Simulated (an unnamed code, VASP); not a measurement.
# BAs: VASP beside the unnamed code

Aim: how closely do two programs agree when they are given the same cell, functional and k mesh? The cell is taken from a series of runs on this material, whose earlier steps may have relaxed, scaled, displaced or heated it; both programs get it as it stands.

Program: the unnamed code. Level of theory: plane waves, with VASP 6.6.1 beside it; PBE. Results are calculated unless marked as measured.

## 1. The structure

It takes space group I-4m2 (No. 119, tetragonal). The conventional cell has a = 3.422 Å, b = 3.422 Å, c = 4.665 Å, α = 90.00°, β = 90.00°, γ = 90.00°. B has 4 As at 2.07 Å nearest. Nearest to As lie 4 B at 2.07 Å. Farther neighbours are not listed.

Structure file:

```
B As
1.0
     0.00000    2.42003    2.33252
     2.42003    0.00000    2.33252
     2.42003    2.42003    0.00000
B As
1 1
Direct
  0.00000 0.00000 0.00000
  0.75000 0.75000 0.75000
```

## 2. VASP: zone-centre phonons, PBE

Second derivatives magnify differences that forces hide, and they need a tight electronic threshold.

Lines of VASP's logs that name or quote its potential files are left out.

Contents of INCAR:

```
SYSTEM = BAs
PREC = Accurate
ENCUT = 500
EDIFF = 1E-08
NELM = 120
ISMEAR = 0
SIGMA = 0.01
LREAL = .FALSE.
ALGO = Normal
GGA = PE
NBANDS = 10
LORBIT = 11
LWAVE = .FALSE.
LCHARG = .FALSE.
ISIF = 2
IBRION = 8
LEPSILON = .TRUE.
LASPH = .TRUE.
GGA_COMPAT = .FALSE.
EFERMI = MIDGAP
KPAR = 2
```

Contents of POSCAR:

```
BAs
1.0
    0.0000000000      2.4200296552      2.3325240911
    2.4200296552      0.0000000000      2.3325240911
    2.4200296552      2.4200296552      0.0000000000
B As
1 1
Direct
    0.0000000000      0.0000000000      0.0000000000
    0.7500000000      0.7500000000      0.7500000000
```

Contents of KPOINTS:

```
Automatic mesh
0
Gamma
12 12 12
0 0 0
```

Potentials, in the order of the species: B and As (PBE family, release 64).

Run with:

```sh
mpirun -np 2 vasp_std
```

Numbers of over 12 decimals in the logs are rounded to 6 here.

Output:

```text
[banner, memory and clock lines left out]
running    2 mpi-ranks, on    1 nodes
 distrk:  each k-point on    1 cores,    2 groups
 distr:  one band on    1 cores,    1 groups

 POSCAR found type information on POSCAR B As
 POSCAR found :  2 types and       2 ions
 LDA part: xc-table for (Slater+PW92), standard interpolation
 POSCAR, INCAR and KPOINTS ok, starting setup
 FFT: planning ... GRIDC
 FFT: planning ... GRID_SOFT
 FFT: planning ... GRID
 WAVECAR not read
 entering main loop
       N       E                     dE             d eps       ncg     rms          rms(c)
DAV:   1     0.116356892278E+02    0.11636E+02   -0.37549E+03  3268   0.688E+02
DAV:   2    -0.114275573792E+02   -0.23063E+02   -0.22048E+02  4592   0.105E+02
DAV:   3    -0.120234223073E+02   -0.59586E+00   -0.59499E+00  3874   0.166E+01
DAV:   4    -0.120249471464E+02   -0.15248E-02   -0.15247E-02  3998   0.947E-01
DAV:   5    -0.120249493445E+02   -0.21981E-05   -0.21981E-05  3810   0.349E-02    0.491E+00
DAV:   6    -0.114575632150E+02    0.56739E+00   -0.16363E+00  3512   0.559E+00    0.240E+00
DAV:   7    -0.113989275554E+02    0.58636E-01   -0.19292E-01  3992   0.231E+00    0.977E-01
DAV:   8    -0.113921260574E+02    0.68015E-02   -0.20821E-02  3612   0.868E-01    0.101E-01
DAV:   9    -0.113924332200E+02   -0.30716E-03   -0.72798E-04  3798   0.170E-01    0.582E-02
DAV:  10    -0.113925951043E+02   -0.16188E-03   -0.21857E-04  3604   0.954E-02    0.133E-02
DAV:  11    -0.113926003617E+02   -0.52574E-05   -0.56132E-06  4114   0.171E-02    0.112E-02
DAV:  12    -0.113926003528E+02    0.89674E-08   -0.27447E-06  3586   0.970E-03    0.335E-03
DAV:  13    -0.113926004038E+02   -0.51068E-07   -0.82430E-08  4012   0.200E-03    0.115E-03
DAV:  14    -0.113926005186E+02   -0.11480E-06   -0.15300E-08  3556   0.851E-04    0.106E-04
DAV:  15    -0.113926005240E+02   -0.53526E-08   -0.37081E-10  2084   0.153E-04
   1 F= -.11392601E+02 E0= -.11392601E+02  d E =0.000000E+00
 Linear response reoptimize wavefunctions to high precision
DAV:   1    -0.113926005149E+02    0.90618E-08   -0.96760E-11  2270   0.570E-05
DAV:   2    -0.113926005149E+02    0.45475E-11   -0.39406E-12  1944   0.144E-05
 Linear response G [H, r] |phi>, progress :
  Direction:   1
       N       E                     dE             d eps       ncg     rms
RMM:   1    -0.435672194477E+02   -0.43567E+02   -0.29083E+01  8308   0.454E+01
RMM:   2    -0.345371991576E+02    0.90300E+01   -0.26841E+00  5356   0.108E+01
RMM:   3    -0.345431495684E+02   -0.59504E-02   -0.18757E-02  5621   0.896E-01
RMM:   4    -0.345436325581E+02   -0.48299E-03    0.31082E-04  5777   0.996E-02
RMM:   5    -0.345436858196E+02   -0.53262E-04    0.49406E-05  5761   0.118E-02
RMM:   6    -0.345436910507E+02   -0.52311E-05    0.20468E-06  5809   0.177E-03
RMM:   7    -0.345436916897E+02   -0.63891E-06   -0.39695E-06  5272   0.423E-04
RMM:   8    -0.345436920972E+02   -0.40749E-06   -0.72588E-06  4735   0.257E-04
RMM:   9    -0.345436930815E+02   -0.98436E-06   -0.15030E-05  4312   0.240E-04
RMM:  10    -0.345436932233E+02   -0.14181E-06   -0.20737E-05  3841   0.240E-04
RMM:  11    -0.345436929208E+02    0.30252E-06   -0.17428E-05  3381   0.240E-04
 Linear response G [H, r] |phi>, progress :
  Direction:   2
       N       E                     dE             d eps       ncg     rms
RMM:   1    -0.359130467425E+02   -0.35913E+02    0.12367E+01  8170   0.430E+01
RMM:   2    -0.300995812588E+02    0.58135E+01   -0.20731E+00  5325   0.959E+00
RMM:   3    -0.301058479855E+02   -0.62667E-02   -0.15809E-02  5699   0.794E-01
RMM:   4    -0.301062157090E+02   -0.36772E-03    0.21919E-04  5831   0.891E-02
RMM:   5    -0.301062577602E+02   -0.42051E-04    0.41465E-05  5834   0.109E-02
RMM:   6    -0.301062619402E+02   -0.41800E-05    0.44199E-06  5825   0.166E-03
RMM:   7    -0.301062623623E+02   -0.42205E-06    0.24485E-07  5251   0.413E-04
RMM:   8    -0.301062624494E+02   -0.87163E-07   -0.11965E-07  4736   0.256E-04
RMM:   9    -0.301062624482E+02    0.11912E-08   -0.32384E-07  4407   0.240E-04
RMM:  10    -0.301062624478E+02    0.43182E-09   -0.76134E-07  3947   0.240E-04
RMM:  11    -0.301062624484E+02   -0.63056E-09    0.74059E-07  3442   0.240E-04
 Linear response G [H, r] |phi>, progress :
  Direction:   3
       N       E                     dE             d eps       ncg     rms
RMM:   1    -0.388620249047E+02   -0.38862E+02    0.67837E+00  8061   0.446E+01
RMM:   2    -0.323249362356E+02    0.65371E+01   -0.24246E+00  5326   0.103E+01
RMM:   3    -0.323295687116E+02   -0.46325E-02   -0.22711E-02  5646   0.851E-01
RMM:   4    -0.323295417212E+02    0.26990E-04   -0.26919E-04  5765   0.959E-02
RMM:   5    -0.323295427702E+02   -0.10489E-05   -0.41831E-06  5757   0.115E-02
RMM:   6    -0.323295428926E+02   -0.12246E-06   -0.15099E-07  5734   0.173E-03
RMM:   7    -0.323295429077E+02   -0.15062E-07   -0.37902E-07  5159   0.391E-04
RMM:   8    -0.323295429188E+02   -0.11102E-07   -0.54312E-07  4626   0.223E-04
[...]
RMM:   4    -0.598519514655E+00   -0.21789E-06   -0.23126E-07  5606   0.216E-03
RMM:   5    -0.598519515976E+00   -0.13209E-08   -0.25772E-09  5119   0.213E-04
 change of polarisation eV/A/(eV/A) component  2 :     0.496     1.197    -0.305
 dielectric tensor                  component  2 :     3.286     8.928    -2.018
[...]
dielectric tensor                  component  2 :     1.691    10.046     0.120
 Linear response to external field, progress :
  Direction:   3
       N       E                     dE             d eps       ncg     rms          rms(c)
RMM:   1    -0.640694989035E+00   -0.64069E+00   -0.28457E+00 12588   0.295E+00
RMM:   2    -0.656342746089E+00   -0.15648E-01   -0.64005E-03  9239   0.401E-01    0.122E+00
RMM:   3    -0.649487426334E+00    0.68553E-02   -0.54217E-03  9456   0.437E-01    0.721E-01
RMM:   4    -0.682074575365E+00   -0.32587E-01   -0.79510E-03  9223   0.556E-01    0.852E-02
RMM:   5    -0.687893806290E+00   -0.58192E-02   -0.18693E-04  9443   0.923E-02    0.122E-02
RMM:   6    -0.688214136382E+00   -0.32033E-03   -0.30635E-06  9710   0.129E-02    0.616E-03
RMM:   7    -0.688480463677E+00   -0.26633E-03   -0.20796E-06  9425   0.109E-02    0.494E-04
RMM:   8    -0.688489669389E+00   -0.92057E-05   -0.15811E-08  9987   0.826E-04    0.154E-04
RMM:   9    -0.688488468405E+00    0.12010E-05   -0.31112E-09  9238   0.307E-04    0.418E-05
RMM:  10    -0.688488911652E+00   -0.44325E-06   -0.37893E-11  8621   0.901E-05    0.478E-06
 change of polarisation eV/A/(eV/A) component  3 :     0.462     0.104     1.272
 dielectric tensor                  component  3 :     3.062     0.688     9.427
 Linear response DOF=           4
 Linear response progress:
  Degree of freedom:   1/  4
       N       E                     dE             d eps       ncg     rms          rms(c)
RMM:   1    -0.433632474305E-01   -0.43363E-01    0.33056E-03 22876   0.109E+00
RMM:   2    -0.403953512039E-01    0.29679E-02   -0.11310E-03 14969   0.219E-01    0.963E-02
RMM:   3    -0.404692195305E-01   -0.73868E-04   -0.12347E-04 15902   0.639E-02    0.513E-02
RMM:   4    -0.407553665725E-01   -0.28615E-03   -0.11408E-04 15439   0.612E-02    0.790E-03
RMM:   5    -0.407259757157E-01    0.29391E-04   -0.11606E-06 16422   0.927E-03    0.697E-04
RMM:   6    -0.407237605578E-01    0.22152E-05   -0.15185E-08 16422   0.840E-04    0.337E-04
RMM:   7    -0.407231843709E-01    0.57619E-06   -0.45434E-09 16605   0.393E-04    0.473E-05
RMM:   8    -0.407233639144E-01   -0.17954E-06   -0.27621E-10 16767   0.867E-05    0.162E-05
RMM:   9    -0.407233279666E-01    0.35948E-07    0.30232E-10 17178   0.376E-05    0.444E-06
RMM:  10    -0.407233308244E-01   -0.28578E-08    0.39153E-10 16603   0.188E-05    0.625E-07
 first order change of Fermi-energy   0.99632E-05
 force on displaced ion       1 direction 1 : -16.654   0.000  -0.000
 Born effective charge ion    1 direction 1 :  -0.506   0.000   0.000
 Linear response progress:
  Degree of freedom:   2/  4
       N       E                     dE             d eps       ncg     rms          rms(c)
RMM:   1    -0.428244653994E-01   -0.42824E-01    0.32381E-03 13038   0.108E+00
RMM:   2    -0.403271966160E-01    0.24973E-02   -0.10297E-03  8788   0.209E-01    0.937E-02
RMM:   3    -0.403990348052E-01   -0.71838E-04   -0.11162E-04  9230   0.614E-02    0.499E-02
RMM:   4    -0.406711913992E-01   -0.27216E-03   -0.10136E-04  9024   0.584E-02    0.812E-03
RMM:   5    -0.406443444894E-01    0.26847E-04   -0.11630E-06  9551   0.933E-03    0.722E-04
RMM:   6    -0.406419260178E-01    0.24185E-05   -0.10764E-08  9539   0.891E-04    0.326E-04
RMM:   7    -0.406410162618E-01    0.90976E-06   -0.20035E-09  9643   0.434E-04    0.584E-05
RMM:   8    -0.406411888397E-01   -0.17258E-06    0.20645E-09  9759   0.105E-04    0.170E-05
RMM:   9    -0.406411503350E-01    0.38505E-07    0.23235E-09  9960   0.387E-05    0.458E-06
RMM:  10    -0.406411560131E-01   -0.56782E-08    0.19840E-09  9598   0.175E-05    0.115E-06
 first order change of Fermi-energy   0.45905E-03
 force on displaced ion       1 direction 3 :  -0.000  -0.000 -16.735
 Born effective charge ion    1 direction 3 :   0.000   0.000  -0.556
 Linear response progress:
  Degree of freedom:   3/  4
       N       E                     dE             d eps       ncg     rms          rms(c)
RMM:   1    -0.392400221744E-01   -0.39240E-01    0.30843E-02 23265   0.114E+00
RMM:   2    -0.368380319028E-01    0.24020E-02   -0.92629E-04 15138   0.216E-01    0.956E-02
RMM:   3    -0.367251148121E-01    0.11292E-03   -0.16478E-05 16272   0.289E-02    0.569E-02
RMM:   4    -0.367564169668E-01   -0.31302E-04   -0.23018E-05 15873   0.360E-02    0.356E-03
RMM:   5    -0.367531200278E-01    0.32969E-05   -0.15436E-07 16758   0.348E-03    0.867E-04
RMM:   6    -0.367496913821E-01    0.34286E-05   -0.15771E-08 16451   0.104E-03    0.223E-04
RMM:   7    -0.367479210773E-01    0.17703E-05   -0.70552E-10 16952   0.301E-04    0.376E-05
RMM:   8    -0.367478692121E-01    0.51865E-07    0.68114E-10 17321   0.429E-05    0.242E-05
RMM:   9    -0.367480060908E-01   -0.13688E-06    0.27276E-10 16986   0.420E-05    0.302E-06
RMM:  10    -0.367479949036E-01    0.11187E-07    0.10920E-09 16322   0.128E-05    0.171E-06
RMM:  11    -0.367479941273E-01    0.77622E-09   -0.23066E-10 14921   0.125E-05    0.135E-07
 first order change of Fermi-energy   0.25456E-04
 force on displaced ion       2 direction 1 : -16.652   0.000  -0.000
 Born effective charge ion    2 direction 1 :   0.501   0.000   0.000
 Linear response progress:
  Degree of freedom:   4/  4
       N       E                     dE             d eps       ncg     rms          rms(c)
RMM:   1    -0.383465339667E-01   -0.38347E-01    0.32844E-02 13272   0.112E+00
RMM:   2    -0.366136405913E-01    0.17329E-02   -0.85169E-04  8940   0.207E-01    0.913E-02
RMM:   3    -0.364820227098E-01    0.13162E-03   -0.18393E-05  9533   0.293E-02    0.545E-02
RMM:   4    -0.364782477908E-01    0.37749E-05   -0.26264E-05  9237   0.368E-02    0.360E-03
RMM:   5    -0.364786873751E-01   -0.43958E-06   -0.24961E-07  9737   0.388E-03    0.816E-04
RMM:   6    -0.364765388720E-01    0.21485E-05   -0.83285E-09  9608   0.963E-04    0.237E-04
RMM:   7    -0.364742339450E-01    0.23049E-05    0.35521E-09  9742   0.426E-04    0.339E-05
RMM:   8    -0.364741563306E-01    0.77614E-07    0.60709E-09 10123   0.473E-05    0.222E-05
RMM:   9    -0.364742367994E-01   -0.80469E-07    0.64062E-09  9880   0.409E-05    0.166E-06
RMM:  10    -0.364742360766E-01    0.72284E-09    0.68585E-09  9528   0.121E-05    0.773E-07
 first order change of Fermi-energy   0.28438E-03
 force on displaced ion       2 direction 3 :  -0.000  -0.000 -16.736
 Born effective charge ion    2 direction 3 :   0.000   0.000   0.550
 Born effective charges drift removed
 Linear response finished
```

OUTCAR, selected parts (step 2):

```text
ion  position               nearest neighbor table
   1  0.000  0.000  0.000-   2 2.07   2 2.07   2 2.07   2 2.07
   2  0.750  0.750  0.750-   1 2.07   1 2.07   1 2.07   1 2.07

  LATTYP: Found a body centered tetragonal cell.
 ALAT       =     3.4224387597
 C/A-ratio  =     1.3630771826

 Subroutine GETGRP returns: Found  8 space group operations
 (whereof  8 operations were pure point group operations)

The static configuration has the point symmetry D_2d.

 Found    163 irreducible k-points:

   k-points           NKPTS =    163   k-points in BZ     NKDIM =    163   number of bands    NBANDS=     10

   dimension x,y,z NGX =    28 NGY =   28 NGZ =   28
   dimension x,y,z NGXF=    56 NGYF=   56 NGZF=   56

   ENCUT  =  500.0 eV  36.75 Ry    6.06 a.u.   6.13  6.13  6.24*2*pi/ulx,y,z

   NELECT =       8.0000    total number of electrons

 k-points in reciprocal lattice and weights: Automatic mesh
   0.00000000  0.00000000  0.00000000       0.001
   0.08333333  0.00000000  0.00000000       0.005
   0.16666667  0.00000000  0.00000000       0.005
   0.25000000  0.00000000  0.00000000       0.005
   0.33333333  0.00000000  0.00000000       0.005
   0.41666667  0.00000000  0.00000000       0.005
   0.50000000  0.00000000  0.00000000       0.002
   0.08333333  0.08333333  0.00000000       0.001
   0.16666667  0.08333333  0.00000000       0.005
[...]
-0.33333333  0.16666667  0.50000000       0.002
  -0.25000000  0.25000000  0.50000000       0.001

 average (electrostatic) potential at core
       1 -26.8200       2 -48.7937

  Total        0.1146437      0.1146437      1.3340960      0.0000000      0.0000000      0.0000000
  in kB        6.7230023      6.7230023     78.2348293      0.0000000      0.0000000      0.0000000
  external PRESSURE =      30.5602780 kB  Pullay stress =       0.0000000 kB

  energy-cutoff  :      500.00
  volume of cell :       27.32
      direct lattice vectors                 reciprocal lattice vectors
     0.000000000  2.420029655  2.332524091    -0.206609038  0.206609038  0.214360058
     2.420029655  0.000000000  2.332524091     0.206609038 -0.206609038  0.214360058
     2.420029655  2.420029655  0.000000000     0.206609038  0.206609038 -0.214360058

 POSITION                                       TOTAL-FORCE (eV/Angst)
 -----------------------------------------------------------------------------------
      0.00000      0.00000      0.00000        -0.000000     -0.000000     -0.000000
      3.63004      3.63004      3.49879         0.000000      0.000000      0.000000
 -----------------------------------------------------------------------------------
    total drift:                                0.000000      0.000000      0.000000

 MACROSCOPIC STATIC DIELECTRIC TENSOR (including local field effects in DFT)
 ------------------------------------------------------
          10.046075     0.000000    -0.000000
           0.000000    10.046075    -0.000000
           0.000000     0.000000     9.426655
 ------------------------------------------------------

 PIEZOELECTRIC TENSOR (including local field effects)  for field in x, y, z        (C/m^2)
          XX          YY          ZZ          XY          YZ          ZX
  --------------------------------------------------------------------------------
  x     0.00000     0.00000     0.00000     0.00000    -0.07582     0.00000
  y     0.00000     0.00000     0.00000     0.00000     0.00000    -0.07582
  z     0.00000     0.00000     0.00000    -0.11392     0.00000     0.00000

 BORN EFFECTIVE CHARGES (including local field effects) (in |e|, cummulative output)
 ---------------------------------------------------------------------------------
 ion    1
    1    -0.50244     0.00000     0.00000
    2     0.00000    -0.50244     0.00000
    3     0.00000     0.00000    -0.55348
 ion    2
    1     0.50244     0.00000     0.00000
    2    -0.00000     0.50244     0.00000
    3     0.00000     0.00000     0.55348

 Eigenvectors and eigenvalues of the dynamical matrix
 ----------------------------------------------------

   1 f  =   20.806902 THz   130.733621 2PiTHz  694.043546 cm-1    86.050394 meV
             X         Y         Z           dx          dy          dz
      0.000000  0.000000  0.000000     0.000000    0.000000    0.934823
      3.630044  3.630044  3.498786     0.000000    0.000000   -0.355113

   2 f  =   20.755958 THz   130.413531 2PiTHz  692.344241 cm-1    85.839707 meV
             X         Y         Z           dx          dy          dz
      0.000000  0.000000  0.000000     0.934832    0.000000    0.000000
      3.630044  3.630044  3.498786    -0.355091    0.000000    0.000000

   3 f  =   20.755958 THz   130.413531 2PiTHz  692.344241 cm-1    85.839707 meV
             X         Y         Z           dx          dy          dz
      0.000000  0.000000  0.000000     0.000000    0.934832    0.000000
      3.630044  3.630044  3.498786     0.000000   -0.355091    0.000000

   4 f/i=    0.000141 THz     0.000886 2PiTHz    0.004702 cm-1     0.000583 meV
             X         Y         Z           dx          dy          dz
      0.000000  0.000000  0.000000     0.000000    0.000000   -0.355113
      3.630044  3.630044  3.498786     0.000000    0.000000   -0.934823

   5 f/i=    0.000344 THz     0.002163 2PiTHz    0.011485 cm-1     0.001424 meV
             X         Y         Z           dx          dy          dz
      0.000000  0.000000  0.000000    -0.355091    0.000000    0.000000
      3.630044  3.630044  3.498786    -0.934832    0.000000    0.000000

   6 f/i=    0.000344 THz     0.002163 2PiTHz    0.011485 cm-1     0.001424 meV
             X         Y         Z           dx          dy          dz
      0.000000  0.000000  0.000000     0.000000   -0.355091    0.000000
      3.630044  3.630044  3.498786     0.000000   -0.934832    0.000000

 MACROSCOPIC STATIC DIELECTRIC TENSOR IONIC CONTRIBUTION
 ------------------------------------------------------
           0.100403    -0.000000     0.000000
          -0.000000     0.100403     0.000000
           0.000000     0.000000     0.121233
 ------------------------------------------------------

 ELASTIC MODULI CONTR FROM IONIC RELAXATION (kBar)
 Direction    XX          YY          ZZ          XY          YZ          ZX
 --------------------------------------------------------------------------------
 XX           0.0000      0.0000      0.0000      0.0000      0.0000      0.0000
 YY           0.0000      0.0000      0.0000      0.0000      0.0000      0.0000
 ZZ           0.0000      0.0000      0.0000      0.0000      0.0000      0.0000
 XY           0.0000      0.0000      0.0000   -201.2891      0.0000      0.0000
 YZ           0.0000      0.0000      0.0000      0.0000   -179.2959      0.0000
 ZX           0.0000      0.0000      0.0000      0.0000      0.0000   -173.1696
 --------------------------------------------------------------------------------

 PIEZOELECTRIC TENSOR IONIC CONTR  for field in x, y, z        (C/m^2)
          XX          YY          ZZ          XY          YZ          ZX
  --------------------------------------------------------------------------------
  x     0.00000     0.00000     0.00000     0.00000     0.12625     0.00000
  y     0.00000     0.00000     0.00000     0.00000    -0.00000     0.12407
  z     0.00000     0.00000     0.00000     0.14699     0.00000     0.00000
```

[end of part 1 of 2]

[Lines on the potential files, build, host, timing and source positions are cut from VASP's logs without a mark.]

[Logs are printed without paths, hosts, clocks, repeated set-up lines and the standing remarks that a program may print on its own settings, such as how far it seeks lower states.]

[Hosts, paths, dates, database ids (printed as entryN), source tags and the programs' standing remarks are cut or masked in the printed files.]

[VASP runs that did not converge can be left out without a line of their own.]
